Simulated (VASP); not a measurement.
# Band-edge properties of CdCl2

Aim: the gap of CdCl2, the masses at its band edges and their response to strain. The start is a computed cell from the Materials Project.

Program: VASP 6.6.1. Level of theory: PBEsol; plane waves and PAW (Cd, Cl), in the first sound run; inputs show where later runs differ. Results are calculated unless marked as measured.

### 1. Starting point

The structure is tetragonal, space group P-4m2 (No. 115). The conventional cell has a = 4.077 Å, b = 4.077 Å, c = 5.347 Å, α = 90.00°, β = 90.00°, γ = 90.00°. Nearest to Cd lie 4 Cl at 2.49 Å. Cl has 2 Cd at 2.49 Å nearest. Farther neighbours and most contacts between anions are not listed.

Coordinates:

```cif
data_structure
_symmetry_space_group_name_H-M 'P 1'
_symmetry_Int_Tables_number 1
_cell_length_a 4.0771
_cell_length_b 4.0771
_cell_length_c 5.3466
_cell_angle_alpha 90.000
_cell_angle_beta 90.000
_cell_angle_gamma 90.000
_cell_volume 88.87
loop_
_atom_site_label
_atom_site_type_symbol
_atom_site_fract_x
_atom_site_fract_y
_atom_site_fract_z
_atom_site_occupancy
Cd1 Cd 0.50000 0.50000 0.50000 1
Cl2 Cl 0.00000 0.50000 0.23115 1
Cl3 Cl 0.50000 0.00000 0.76885 1
```

### 2. Relaxation of the atoms

The cell is kept as given; the atoms are relaxed first, so that no residual force shifts the band edges.

INCAR reads:

```
SYSTEM = CdCl2
PREC = Accurate
ENCUT = 400
EDIFF = 1E-06
NELM = 100
ISMEAR = 0
SIGMA = 0.02
LREAL = .FALSE.
ALGO = Normal
GGA = PS
NBANDS = 19
LORBIT = 11
LWAVE = .FALSE.
LCHARG = .FALSE.
KPAR = 4
IBRION = 2
NSW = 40
ISIF = 2
EDIFFG = -0.005
```

POSCAR reads:

```
CdCl2
1.0
    4.0770760000      0.0000000000      0.0000000000
    0.0000000000      4.0770760000      0.0000000000
    0.0000000000      0.0000000000      5.3465560000
Cd Cl
1 2
Direct
    0.5000000000      0.5000000000      0.5000000000
    0.0000000000      0.5000000000      0.2311490000
    0.5000000000      0.0000000000      0.7688510000
```

KPOINTS reads:

```
Automatic mesh
0
Gamma
8 8 6
0 0 0
```

Potentials, in the order of the species: Cd and Cl (PBE family, release 64).

On the command line:

```console
$ mpirun -np 4 vasp_std
```

The program printed:

```text
[banner, memory and clock lines left out]
running    4 mpi-ranks, on    1 nodes
 distrk:  each k-point on    1 cores,    4 groups
 distr:  one band on    1 cores,    1 groups

 POSCAR found type information on POSCAR CdCl
 POSCAR found :  2 types and       3 ions
|                                                                             |
|               ----> ADVICE to this user running VASP <----                  |
|                                                                             |
|     You enforced a specific xc type in the INCAR file but a different       |
|     [... a line on the potential file left out ...]
|     I HOPE YOU KNOW WHAT YOU ARE DOING!                                     |
|                                                                             |

 LDA part: xc-table for (Slater+PW92), standard interpolation
 POSCAR, INCAR and KPOINTS ok, starting setup
 FFT: planning ... GRIDC
 FFT: planning ... GRID_SOFT
 FFT: planning ... GRID
 WAVECAR not read
 entering main loop
       N       E                     dE             d eps       ncg     rms          rms(c)
DAV:   1     0.158831072673E+03    0.15883E+03   -0.10858E+04  2288   0.983E+02
DAV:   2     0.131492552668E+01   -0.15752E+03   -0.15307E+03  2765   0.263E+02
DAV:   3    -0.873727263173E+01   -0.10052E+02   -0.10020E+02  2650   0.680E+01
DAV:   4    -0.884933875075E+01   -0.11207E+00   -0.11203E+00  2800   0.765E+00
DAV:   5    -0.885099111282E+01   -0.16524E-02   -0.16523E-02  2739   0.896E-01    0.774E+00
DAV:   6    -0.821936396591E+01    0.63163E+00   -0.11339E+00  2841   0.151E+01    0.643E+00
DAV:   7    -0.816348109978E+01    0.55883E-01   -0.39129E-01  2604   0.461E+00    0.321E+00
DAV:   8    -0.815968979595E+01    0.37913E-02   -0.86929E-02  2851   0.340E+00    0.599E-01
DAV:   9    -0.815750348420E+01    0.21863E-02   -0.13426E-02  2615   0.159E+00    0.192E-01
DAV:  10    -0.815793080937E+01   -0.42733E-03   -0.15850E-03  2531   0.292E-01    0.682E-02
DAV:  11    -0.815799431887E+01   -0.63509E-04   -0.55382E-05  2838   0.599E-02    0.322E-02
DAV:  12    -0.815805236496E+01   -0.58046E-04   -0.63008E-05  2465   0.622E-02    0.547E-03
DAV:  13    -0.815805383311E+01   -0.14681E-05   -0.27626E-06  2855   0.165E-02    0.602E-03
DAV:  14    -0.815805468986E+01   -0.85675E-06   -0.97563E-07  2021   0.617E-03
   1 F= -.81580547E+01 E0= -.81580547E+01  d E =-.815805E+01
 curvature:   0.00 expect dE= 0.000E+00 dE for cont linesearch  0.000E+00
 trial: gam= 0.00000 g(F)=  0.161E-02 g(S)=  0.000E+00 ort = 0.000E+00 (trialstep = 0.100E+01)
 search vector abs. value=  0.161E-02
 bond charge predicted
       N       E                     dE             d eps       ncg     rms          rms(c)
DAV:   1    -0.815899247962E+01   -0.93865E-03   -0.14382E-01  2298   0.178E+00    0.212E-01
DAV:   2    -0.815947169472E+01   -0.47922E-03   -0.52409E-03  2639   0.441E-01    0.827E-02
DAV:   3    -0.815945787789E+01    0.13817E-04   -0.45670E-05  2885   0.489E-02    0.548E-02
DAV:   4    -0.815945267137E+01    0.52065E-05   -0.85155E-05  2537   0.498E-02    0.153E-02
DAV:   5    -0.815945320849E+01   -0.53711E-06   -0.12824E-05  2490   0.201E-02    0.774E-03
DAV:   6    -0.815945174493E+01    0.14636E-05   -0.18158E-06  1894   0.778E-03    0.574E-03
DAV:   7    -0.815945133731E+01    0.40762E-06   -0.42353E-06  2451   0.106E-02
   2 F= -.81594513E+01 E0= -.81594513E+01  d E =-.139665E-02
[...]
3 F= -.81610349E+01 E0= -.81610349E+01  d E =-.298022E-02
 curvature:  -1.93 expect dE=-0.639E-05 dE for cont linesearch -0.639E-05
 ZBRENT: interpolating
 opt :   3.6941  next Energy=    -8.161041 (dE=-0.299E-02)
 bond charge predicted
       N       E                     dE             d eps       ncg     rms          rms(c)
DAV:   1    -0.816102915735E+01    0.57250E-05   -0.39049E-03  2301   0.295E-01    0.632E-02
DAV:   2    -0.816104128056E+01   -0.12123E-04   -0.15279E-04  2651   0.743E-02    0.130E-02
DAV:   3    -0.816104072742E+01    0.55314E-06   -0.15847E-06  2546   0.926E-03
   4 F= -.81610407E+01 E0= -.81610407E+01  d E =-.298604E-02
 curvature:  -1.82 expect dE=-0.612E-08 dE for cont linesearch -0.612E-08
 trial: gam= 0.00000 g(F)=  0.337E-08 g(S)=  0.000E+00 ort =-0.233E-05 (trialstep = 0.154E+01)
 search vector abs. value=  0.347E-08
 reached required accuracy - stopping structural energy minimisation
```

Wall time 20 s (4 MPI ranks of Intel Xeon Platinum 8488C (Sapphire Rapids), shared host); peak memory 0.83 GiB; 78 s of CPU time.

The logs omit lines about the potential files and the build; timing stands in the text.

Parts of OUTCAR (step 2):

```text
ion  position               nearest neighbor table
   1  0.500  0.500  0.500-   2 2.49   3 2.49   3 2.49   2 2.49
   2  0.000  0.500  0.231-   1 2.49   1 2.49
   3  0.500  0.000  0.769-   1 2.49   1 2.49

  LATTYP: Found a simple tetragonal cell.
 ALAT       =     4.0770760000
 C/A-ratio  =     1.3113702075

 Subroutine GETGRP returns: Found  8 space group operations
 (whereof  8 operations were pure point group operations)

The static configuration has the point symmetry D_2d.

 Found     60 irreducible k-points:

   k-points           NKPTS =     60   k-points in BZ     NKDIM =     60   number of bands    NBANDS=     19

   dimension x,y,z NGX =    28 NGY =   28 NGZ =   36
   dimension x,y,z NGXF=    56 NGYF=   56 NGZF=   72

   ENCUT  =  400.0 eV  29.40 Ry    5.42 a.u.   6.65  6.65  8.72*2*pi/ulx,y,z

   NELECT =      26.0000    total number of electrons

 k-points in reciprocal lattice and weights: Automatic mesh
   0.00000000  0.00000000  0.00000000       0.003
   0.12500000  0.00000000  0.00000000       0.010
   0.25000000  0.00000000  0.00000000       0.010
   0.37500000  0.00000000  0.00000000       0.010
   0.50000000  0.00000000  0.00000000       0.005
   0.12500000  0.12500000  0.00000000       0.010
   0.25000000  0.12500000  0.00000000       0.021
   0.37500000  0.12500000  0.00000000       0.021
   0.50000000  0.12500000  0.00000000       0.010
[...]
0.50000000  0.37500000  0.50000000       0.010
   0.50000000  0.50000000  0.50000000       0.003

 average (electrostatic) potential at core
       1 -40.8300       2 -95.1568       3 -95.1568

 E-fermi :  -1.3527

 k-point     1 :       0.0000    0.0000    0.0000
  band No.  band energies     occupation
    ...
      9      -2.8425      2.00000
     10      -2.8425      2.00000
     11      -1.5629      2.00000
     12      -1.5114      2.00000
     13      -1.5114      2.00000
     14       1.4745      0.00000
     15       4.4228      0.00000
     16       6.6841      0.00000
     17       8.0999      0.00000
     18       8.0999      0.00000
    ...

 k-point     2 :       0.1250    0.0000    0.0000
  band No.  band energies     occupation
    ...
      9      -3.0035      2.00000
     10      -2.7881      2.00000
     11      -1.7454      2.00000
     12      -1.6487      2.00000
     13      -1.5326      2.00000
     14       1.8146      0.00000
     15       4.6917      0.00000
     16       6.6997      0.00000
     17       8.0740      0.00000
     18       8.1308      0.00000
    ...

 k-point     3 :       0.2500    0.0000    0.0000
  band No.  band energies     occupation
    ...
      9      -3.1981      2.00000
     10      -2.6456      2.00000
     11      -2.1637      2.00000
     12      -1.8938      2.00000
     13      -1.5953      2.00000
     14       2.5092      0.00000
     15       5.3434      0.00000
     16       6.4817      0.00000
     17       8.1729      0.00000
     18       8.4944      0.00000
    ...

  Total       -0.3740697     -0.3740697     -0.1165568      0.0000000      0.0000000     -0.0000000
  in kB       -6.7435941     -6.7435941     -2.1012434      0.0000000      0.0000000     -0.0000000
  external PRESSURE =      -5.1961438 kB  Pullay stress =       0.0000000 kB

  energy-cutoff  :      400.00
  volume of cell :       88.87
      direct lattice vectors                 reciprocal lattice vectors
     4.077076000  0.000000000  0.000000000     0.245273819  0.000000000  0.000000000
     0.000000000  4.077076000  0.000000000     0.000000000  0.245273819  0.000000000
     0.000000000  0.000000000  5.346556000     0.000000000  0.000000000  0.187036290

 POSITION                                       TOTAL-FORCE (eV/Angst)
 -----------------------------------------------------------------------------------
      2.03854      2.03854      2.67328        -0.000000      0.000000      0.000000
      0.00000      2.03854      1.25888        -0.000000     -0.000000     -0.000187
      2.03854      0.00000      4.08767         0.000000     -0.000000      0.000187
 -----------------------------------------------------------------------------------
    total drift:                                0.000000      0.000000      0.000000

  FREE ENERGIE OF THE ION-ELECTRON SYSTEM (eV)
  ---------------------------------------------------
  free  energy   TOTEN  =        -8.1610407274 eV

  energy  without entropy=       -8.1610407274  energy(sigma->0) =       -8.16104073

 reached required accuracy - stopping structural energy minimisation

 total charge
# of ion       s       p       d       tot
------------------------------------------
    1        0.370   0.284   9.599  10.254
    2        1.588   3.482   0.000   5.071
    3        1.588   3.482   0.000   5.071
--------------------------------------------------
tot          3.547   7.248   9.599  20.395

[... 3 further parts left out ...]
```

CONTCAR:

```
CdCl2
   1.00000000000000
     4.0770759999999999    0.0000000000000000    0.0000000000000000
     0.0000000000000000    4.0770759999999999    0.0000000000000000
     0.0000000000000000    0.0000000000000000    5.3465559999999996
  Cd              Cl
     1     2
Direct
     0.5000000000000000    0.5000000000000000    0.5000000000000000
     0.0000000000000000    0.5000000000000000    0.2354569280349212
     0.5000000000000000    0.0000000000000000    0.7645430719650789
```

The gap is read on the k-mesh alone, so it is an upper bound where the band edges lie off the mesh. The PAW data sets were made with PBE, which is usual practice but a small mismatch for other functionals. The run keeps the 8 symmetry operations of its start, so it cannot find a distortion of lower symmetry.

The steps of the relaxation:

```tsv
step	energy less that of the first step (eV)	largest force (eV/Å)
1	0.0000	0.1292
2	-0.0014	0.0958
3	-0.0030	0.0059
4	-0.0030	0.0002
```

The atoms that moved most (Å):

```tsv
atom	dx	dy	dz	length
Cl2	0.000	0.000	0.023	0.023
Cl3	0.000	0.000	-0.023	0.023
```

The relaxed structure:

```cif
data_structure
_symmetry_space_group_name_H-M 'P 1'
_symmetry_Int_Tables_number 1
_cell_length_a 4.0771
_cell_length_b 4.0771
_cell_length_c 5.3466
_cell_angle_alpha 90.000
_cell_angle_beta 90.000
_cell_angle_gamma 90.000
_cell_volume 88.87
loop_
_atom_site_label
_atom_site_type_symbol
_atom_site_fract_x
_atom_site_fract_y
_atom_site_fract_z
_atom_site_occupancy
Cd1 Cd 0.50000 0.50000 0.50000 1
Cl2 Cl 0.00000 0.50000 0.23546 1
Cl3 Cl 0.50000 0.00000 0.76454 1
```

This step gave:

| Item | Value |
| --- | --- |
| SCF cycles | 32 |
| electrons | 26 |
| bands | 19 |
| irreducible k-points | 60 |
| symmetry operations | 8 |
| free energy (TOTEN) | -8.161 eV |
| Fermi energy | -1.353 eV |
| pressure | -0.5196 GPa |
| metallic | no |
| valence top at k | 0, 0, 0 |
| conduction bottom at k | 0, 0, 0 |
| least direct gap at k | 0, 0, 0 |
| gap on the k-mesh | 2.986 eV |
| least direct gap on the k-mesh | 2.986 eV |

The relaxation ends 1.0 meV an atom lower, with a largest force of 1.9e-4 eV/Å.

[end of part 1 of 10]

[Lines on the potential files, build, host, timing and source positions are cut from VASP's logs without a mark.]

[Logs are printed without paths, hosts, clocks, repeated set-up lines and the standing remarks that a program may print on its own settings, such as how far it seeks lower states.]

[Hosts, paths, dates, database ids (printed as entryN), source tags and the programs' standing remarks are cut or masked in the printed files.]

[In band tables of VASP the shares of atoms and orbitals are scaled to a sum of 1 inside the atoms' spheres.]
